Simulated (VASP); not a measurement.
# Gd3Zn (Pm-3m) in VASP: single point with LDA+U

Aim: the single point of Gd3Zn with LDA+U.

Program: VASP 6.6.1. These are calculated values, not measurements. Logs are shortened: lines on timing, memory, paths and dates and some standing lists are left out, and cuts for length are marked.

## Step 1: The cell of the first run

Symmetry: Pm-3m, No. 221, cubic system. The conventional cell has a = 4.821 Å, b = 4.821 Å, c = 4.821 Å, α = 90.00°, β = 90.00°, γ = 90.00°. Within 4.5 Å of Gd (site symmetry 4/mmm) lie 8 Gd at 3.41 Å and 4 Zn at 3.41 Å. Within 4.5 Å of Zn (site symmetry m-3m) lie 12 Gd at 3.41 Å.

## Step 2: Single point, LDA+U, collinear spin, antiferromagnetic start

Contents of INCAR:

```
PREC     = Accurate       # precision mode
ENCUT    = 520            # plane-wave cutoff, eV
EDIFF    = 1E-7           # SCF threshold, eV
ISMEAR   = -1             # smearing method
SIGMA    = 0.1            # smearing width, eV
LREAL    = False          # projectors in reciprocal space
LASPH    = True           # aspherical terms in the spheres
NELM     = 150            # most SCF steps
ALGO     = Normal         # electronic algorithm
ISIF     = 2              # what is computed and relaxed
LWAVE    = False          # write WAVECAR
LCHARG   = False          # write CHGCAR
ISPIN    = 2              # spin polarisation
MAGMOM   = 7 -7 7 -7 7 -7 0 0 # initial moments
LORBIT   = 11             # projections on sites
LMAXMIX  = 6              # l up to which the mixer works
LDAU     = True           # DFT+U
LDAUTYPE = 2            
LDAUL    = 3 -1           # shell
LDAUU    = 4.8 0          # U, eV
LDAUJ    = 0 0          
LDAUPRINT= 1            
GGA      = CA             # functional
NBANDS   = 80             # bands
KPAR     = 4
```

Contents of KPOINTS:

```
regular mesh
0
Gamma
  4 8 8
```

Contents of POSCAR:

```
Gd3Zn
1.0
    9.6419800000      0.0000000000      0.0000000000
    4.8209900000      4.8209900000      0.0000000000
    4.8209900000      0.0000000000      4.8209900000
Gd Zn
6 2
Direct
    0.5000000000      0.5000000000      0.5000000000
    0.0000000000      0.5000000000      0.5000000000
    0.0000000000      0.0000000000      0.5000000000
    0.5000000000      0.0000000000      0.5000000000
    0.0000000000      0.5000000000      0.0000000000
    0.5000000000      0.5000000000      0.0000000000
    0.0000000000      0.0000000000      0.0000000000
    0.5000000000      0.0000000000      0.0000000000
```

Potentials or basis: VASP PAW PBE potentials, release 64 (Gd, Zn).

Command:

```bash
$ cat potpaw_PBE.64/Gd/POTCAR potpaw_PBE.64/Zn/POTCAR > POTCAR
$ mpirun -np 4 vasp_std > vasp.out
```

OUTCAR:

```text
PREC = Accurate
   ENCUT = 520
   EDIFF = 1E-7
   ISMEAR = -1
   LREAL = False
   LASPH = True
   NELM = 150
   ISIF = 2
   ISPIN = 2
   LORBIT = 11
   GGA = CA

 ion  position               nearest neighbor table
   1  0.500  0.500  0.500-   4 3.41   6 3.41   5 3.41   6 3.41   3 3.41   4 3.41   3 3.41   5 3.41

   2  0.000  0.500  0.500-   3 3.41   5 3.41   5 3.41   6 3.41   3 3.41   4 3.41   4 3.41   6 3.41

   3  0.000  0.000  0.500-   2 3.41   5 3.41   1 3.41   2 3.41   5 3.41   6 3.41   1 3.41   6 3.41

   4  0.500  0.000  0.500-   1 3.41   6 3.41   1 3.41   2 3.41   6 3.41   5 3.41   2 3.41   5 3.41

   5  0.000  0.500  0.000-   2 3.41   1 3.41   2 3.41   3 3.41   3 3.41   4 3.41   1 3.41   4 3.41

   6  0.500  0.500  0.000-   1 3.41   1 3.41   2 3.41   4 3.41   4 3.41   3 3.41   2 3.41   3 3.41

   7  0.000  0.000  0.000-
   8  0.500  0.000  0.000-

  LATTYP: Found a face centered cubic cell.
 ALAT       =     9.6419800000

  Lattice vectors:

 A1 = (   0.0000000000,  -4.8209900000,   4.8209900000)
 A2 = (  -4.8209900000,   0.0000000000,   4.8209900000)
 A3 = (  -4.8209900000,  -4.8209900000,   0.0000000000)

Analysis of symmetry for initial positions (statically):
=====================================================================
 Subroutine PRICEL returns following result:

  LATTYP: Found a simple cubic cell.
 ALAT       =     4.8209900000
[... 12 lines left out ...]
 Subroutine GETGRP returns: Found 48 space group operations
 (whereof 48 operations were pure point group operations)
 out of a pool of 48 trial point group operations.

The static configuration has the point symmetry O_h .

Analysis of symmetry for dynamics (positions and initial velocities):
=====================================================================
 Subroutine PRICEL returns following result:

  LATTYP: Found a simple cubic cell.
 ALAT       =     4.8209900000
[... 12 lines left out ...]
 Subroutine GETGRP returns: Found 48 space group operations
 (whereof 48 operations were pure point group operations)
 out of a pool of 48 trial point group operations.

The dynamic configuration has the point symmetry O_h .

Analysis of structural, dynamic, and magnetic symmetry:
=====================================================================
 Subroutine PRICEL returns following result:

  LATTYP: Found a simple cubic cell.
 ALAT       =     4.8209900000
[... 12 lines left out ...]
 Subroutine GETGRP returns: Found 12 space group operations
 (whereof 12 operations were pure point group operations)
 out of a pool of 48 trial point group operations.

The overall configuration has the point symmetry D_3d.

 Subroutine INISYM returns: Found 12 space group operations
 (whereof 12 operations are pure point group operations),
 and found     2 'primitive' translations

[... 127 lines left out ...]
   GGA     = CA    functional components
   LHFCALC =     F    Hartree Fock is set to
   AEXX    =    0.0000 exact exchange contribution
   IVDW    =     0    specifies the selected vdW correction
   LEPSILON=     F    determine dielectric tensor
   LRPA    =     F    only Hartree local field effects (RPA)
 spin polarized calculation
  energy-cutoff  :      520.00
  volume of cell :      224.10
 maximum number of plane-waves:      6062
   NGX = 35   NGY = 25   NGZ = 25

 number of electron     132.0000030 magnetization       0.0000000

atom =   1  type =  1  l = 3

 onsite density matrix

spin component  1
[... 226 lines left out ...]
  o =  0.0010  v = -0.1023 -0.0000  0.1293 -0.0000 -0.1293  0.9724 -0.1023  0.0000  0.0000  0.0000  0.0000  0.0000  0.0000  0.0000      0.0000  0.0000  0.0000  0.0000  0.0000  0.0000  0.0000  0.0000  0.0000  0.0000  0.0000  0.0000  0.0000  0.0000
  o =  0.0011  v =  0.5072  0.0384 -0.4901  0.0611 -0.4901 -0.0000 -0.5072  0.0000  0.0000  0.0000  0.0000  0.0000  0.0000  0.0000      0.0000  0.0000  0.0000  0.0000  0.0000  0.0000  0.0000  0.0000  0.0000  0.0000  0.0000  0.0000  0.0000  0.0000
  o =  0.0011  v =  0.5097  0.0000 -0.4623  0.0000  0.4623  0.2303  0.5097  0.0000  0.0000  0.0000  0.0000  0.0000  0.0000  0.0000      0.0000  0.0000  0.0000  0.0000  0.0000  0.0000  0.0000  0.0000  0.0000  0.0000  0.0000  0.0000  0.0000  0.0000
  o =  0.0022  v = -0.4581  0.3649 -0.4460  0.2219 -0.4460 -0.0000  0.4581  0.0000  0.0000  0.0000  0.0000  0.0000  0.0000  0.0000      0.0000  0.0000  0.0000  0.0000  0.0000  0.0000  0.0000  0.0000  0.0000  0.0000  0.0000  0.0000  0.0000  0.0000
  o =  0.0026  v =  0.4793  0.0000  0.5192 -0.0000 -0.5192 -0.0372  0.4793  0.0000  0.0000  0.0000  0.0000  0.0000  0.0000  0.0000      0.0000  0.0000  0.0000  0.0000  0.0000  0.0000  0.0000  0.0000  0.0000  0.0000  0.0000  0.0000  0.0000  0.0000
  o =  0.0034  v =  0.0561 -0.1752  0.1116  0.9685  0.1116 -0.0000 -0.0561  0.0000  0.0000  0.0000  0.0000  0.0000  0.0000  0.0000      0.0000  0.0000  0.0000  0.0000  0.0000  0.0000  0.0000  0.0000  0.0000  0.0000  0.0000  0.0000  0.0000  0.0000
  o =  0.0050  v = -0.1724 -0.9136 -0.2201 -0.0945 -0.2201 -0.0000  0.1724  0.0000  0.0000  0.0000  0.0000  0.0000  0.0000  0.0000      0.0000  0.0000  0.0000  0.0000  0.0000  0.0000  0.0000  0.0000  0.0000  0.0000  0.0000  0.0000  0.0000  0.0000
  o =  0.9885  v =  0.0000  0.0000  0.0000  0.0000  0.0000  0.0000  0.0000  0.0495 -0.0000 -0.1741  0.0000  0.1741 -0.9667  0.0495      0.0000  0.0000  0.0000  0.0000  0.0000  0.0000  0.0000  0.0000  0.0000  0.0000  0.0000  0.0000  0.0000  0.0000
  o =  0.9888  v =  0.0000  0.0000  0.0000  0.0000  0.0000  0.0000  0.0000  0.0515 -0.2726 -0.6732 -0.1177 -0.6732 -0.0000 -0.0515      0.0000  0.0000  0.0000  0.0000  0.0000  0.0000  0.0000  0.0000  0.0000  0.0000  0.0000  0.0000  0.0000  0.0000
  o =  0.9888  v =  0.0000  0.0000  0.0000  0.0000  0.0000  0.0000  0.0000 -0.0500  0.0000  0.6826  0.0000 -0.6826 -0.2510 -0.0500      0.0000  0.0000  0.0000  0.0000  0.0000  0.0000  0.0000  0.0000  0.0000  0.0000  0.0000  0.0000  0.0000  0.0000
  o =  0.9891  v =  0.0000  0.0000  0.0000  0.0000  0.0000  0.0000  0.0000  0.2059  0.9230 -0.1620 -0.1040 -0.1620 -0.0000 -0.2059      0.0000  0.0000  0.0000  0.0000  0.0000  0.0000  0.0000  0.0000  0.0000  0.0000  0.0000  0.0000  0.0000  0.0000
  o =  0.9895  v =  0.0000  0.0000  0.0000  0.0000  0.0000  0.0000  0.0000 -0.7036 -0.0000 -0.0608  0.0000  0.0608 -0.0502 -0.7036      0.0000  0.0000  0.0000  0.0000  0.0000  0.0000  0.0000  0.0000  0.0000  0.0000  0.0000  0.0000  0.0000  0.0000
  o =  0.9895  v =  0.0000  0.0000  0.0000  0.0000  0.0000  0.0000  0.0000 -0.2002  0.0053  0.0671 -0.9544  0.0671 -0.0000  0.2002      0.0000  0.0000  0.0000  0.0000  0.0000  0.0000  0.0000  0.0000  0.0000  0.0000  0.0000  0.0000  0.0000  0.0000
  o =  0.9895  v =  0.0000  0.0000  0.0000  0.0000  0.0000  0.0000  0.0000  0.6441 -0.2716  0.1265 -0.2540  0.1265  0.0000 -0.6441      0.0000  0.0000  0.0000  0.0000  0.0000  0.0000  0.0000  0.0000  0.0000  0.0000  0.0000  0.0000  0.0000  0.0000

 number of electron     132.0000030 magnetization      -0.0000000

 Free energy of the ion-electron system (eV)
  ---------------------------------------------------
  ext. energy  EPLUGINS =         0.00000000
  ---------------------------------------------------
  free energy    TOTEN  =       -72.07885911 eV

  energy without entropy =      -71.74664463  energy(sigma->0) =      -71.91275187

 E-fermi :   2.6183     XC(G=0): -10.5815

 val. band max:        2.6169433800   @ k =  -0.2500   0.2500   0.0000
 cond. band min:       2.6347789028   @ k =   0.0000   0.2500   0.3750
 fundamental gap:      0.0178355228
 Fermi energy:         2.6182730437

 spin component 1

 k-point     1 :       0.0000    0.0000    0.0000
  band No.  band energies     occupation
      1     -42.4046      1.00000
      2     -42.3402      1.00000
      3     -42.3402      1.00000
      4     -39.4424      1.00000
      5     -39.3650      1.00000
      6     -39.3650      1.00000
[... 3881 lines left out ...]
     77       4.5643      0.00000
     78       4.6373      0.00000

 [... further k-points ...]

 [bands above 78 left out]

------------------------ aborting loop because EDIFF is reached ----------------------------------------

  FORCE on cell =-STRESS in cart. coord.  units (eV):
  Direction    XX          YY          ZZ          XY          YZ          ZX
  --------------------------------------------------------------------------------------
  -------------------------------------------------------------------------------------
  Total       -7.2993171     -7.2993171     -7.2993171      0.2253690      0.2253690      0.2253690
  in kB      -52.1860137    -52.1860137    -52.1860137      1.6112618      1.6112618      1.6112618
  external PRESSURE =     -52.1860137 kB  Pullay stress =       0.0000000 kB

 VOLUME and BASIS-vectors are now :
 -----------------------------------------------------------------------------
  energy-cutoff  :      520.00
  volume of cell :      224.10
      direct lattice vectors                 reciprocal lattice vectors
     9.641980000  0.000000000  0.000000000     0.103713138 -0.103713138 -0.103713138
     4.820990000  4.820990000  0.000000000     0.000000000  0.207426276  0.000000000
     4.820990000  0.000000000  4.820990000     0.000000000  0.000000000  0.207426276

 POSITION                                       TOTAL-FORCE (eV/Angst)
 -----------------------------------------------------------------------------------
      9.64198      2.41050      2.41050        -0.000000      0.000000      0.000000
      4.82099      2.41050      2.41050        -0.000000     -0.000000     -0.000000
      2.41050      0.00000      2.41050         0.000000      0.000000      0.000000
      7.23149      0.00000      2.41050         0.000000      0.000000     -0.000000
      2.41050      2.41050      0.00000         0.000000      0.000000     -0.000000
      7.23149      2.41050      0.00000        -0.000000      0.000000     -0.000000
      0.00000      0.00000      0.00000         0.000000      0.000000     -0.000000
      4.82099      0.00000      0.00000        -0.000000     -0.000000     -0.000000
 -----------------------------------------------------------------------------------
    total drift:                                0.000000      0.000000      0.000000

  FREE ENERGIE OF THE ION-ELECTRON SYSTEM (eV)
  ---------------------------------------------------
  free  energy   TOTEN  =       -72.0788591142 eV

  energy  without entropy=      -71.7466446315  energy(sigma->0) =      -71.91275187

 total charge

# of ion       s       p       d       f       tot
--------------------------------------------------
    1        2.069   5.525   0.660   6.935  15.189
    2        2.069   5.525   0.660   6.935  15.189
    3        2.069   5.525   0.660   6.935  15.189
    4        2.069   5.525   0.660   6.935  15.189
    5        2.069   5.525   0.660   6.935  15.189
    6        2.069   5.525   0.660   6.935  15.189
    7        0.632   0.372   9.698   0.000  10.702
    8        0.632   0.372   9.698   0.000  10.702
--------------------------------------------------
tot         13.676  33.896  23.357  41.607 112.537

 magnetization (x)

# of ion       s       p       d       f       tot
--------------------------------------------------
    1        0.009  -0.056   0.191   6.902   7.046
    2       -0.009   0.056  -0.191  -6.902  -7.046
    3        0.009  -0.056   0.191   6.902   7.046
    4       -0.009   0.056  -0.191  -6.902  -7.046
    5        0.009  -0.056   0.191   6.902   7.046
    6       -0.009   0.056  -0.191  -6.902  -7.046
    7       -0.000  -0.000   0.000   0.000  -0.000
    8        0.000   0.000  -0.000   0.000   0.000
--------------------------------------------------
tot          0.000   0.000   0.000  -0.000  -0.000
```

Run time: 60 min. Hardware: 4 MPI ranks of Intel Xeon Platinum 8488C (Sapphire Rapids), shared host; peak memory 1.1 GiB.

Results:

- Free energy: -72.0789 eV
- Pressure: -5.2 GPa
- Band gap on the k mesh: zero (filled and empty bands overlap)
- Net moment: 0.00 μB per cell
- Site moments: Gd +7.05, -7.05 (each value once); Zn -0.00, +0.00 μB
- Valence electrons inside the program's atomic spheres: Gd 15.19; Zn 10.70

Stress tensor (GPa, compression positive):
```
-5.22  0.16  0.16
 0.16 -5.22  0.16
 0.16  0.16 -5.22
```

Levels at points of the mesh, in eV from the Fermi level:
Spin up:
```csv
k point,band 63,band 64,band 65,band 66,band 67,band 68,band 69,band 70
"(0.00, 0.00, 0.00)",-0.79,-0.54,-0.54,-0.43,0.48,0.51,0.51,1.60
"(0.50, 0.00, 0.00)",-0.78,-0.75,-0.71,0.08,0.23,0.23,0.47,0.50
"(0.50, 0.50, 0.50)",-0.63,-0.63,-0.56,-0.01,-0.01,0.43,0.58,0.58
"(0.00, 0.50, 0.00)",-0.47,-0.28,-0.26,-0.22,0.38,0.48,0.58,0.76
```
Spin down:
| k point | band 64 | band 65 | band 66 | band 67 | band 68 | band 69 |
| --- | --- | --- | --- | --- | --- | --- |
| (0.00, 0.00, 0.00) | -0.54 | -0.54 | -0.43 | 0.48 | 0.51 | 0.51 |
| (0.50, 0.00, 0.00) | -0.75 | -0.71 | 0.08 | 0.23 | 0.23 | 0.47 |
| (0.50, 0.50, 0.50) | -0.63 | -0.56 | -0.01 | -0.01 | 0.43 | 0.58 |
| (0.00, 0.50, 0.00) | -0.28 | -0.26 | -0.22 | 0.38 | 0.48 | 0.58 |

Eigenvalues of the final occupation matrices:
```csv
site,spin,trace,eigenvalues
site 1 f,1,6.92,0.99 0.99 0.99 0.99 0.99 0.99 0.99
site 1 f,2,0.02,0.00 0.00 0.00 0.00 0.00 0.00 0.01
site 2 f,1,0.02,0.00 0.00 0.00 0.00 0.00 0.00 0.01
site 2 f,2,6.92,0.99 0.99 0.99 0.99 0.99 0.99 0.99
site 3 f,1,6.92,0.99 0.99 0.99 0.99 0.99 0.99 0.99
site 3 f,2,0.02,0.00 0.00 0.00 0.00 0.00 0.00 0.01
site 4 f,1,0.02,0.00 0.00 0.00 0.00 0.00 0.00 0.01
site 4 f,2,6.92,0.99 0.99 0.99 0.99 0.99 0.99 0.99
site 5 f,1,6.92,0.99 0.99 0.99 0.99 0.99 0.99 0.99
site 5 f,2,0.02,0.00 0.00 0.00 0.00 0.00 0.00 0.01
site 6 f,1,0.02,0.00 0.00 0.00 0.00 0.00 0.00 0.01
site 6 f,2,6.92,0.99 0.99 0.99 0.99 0.99 0.99 0.99
```

Caveat: the cell stands under tension; the antiferromagnetic order is the one typed at the start, and another may lie lower; the PAW data sets were made with another functional, which shifts forces and pressure a little; spin-orbit coupling is left out, which moves the levels of the heavy elements.
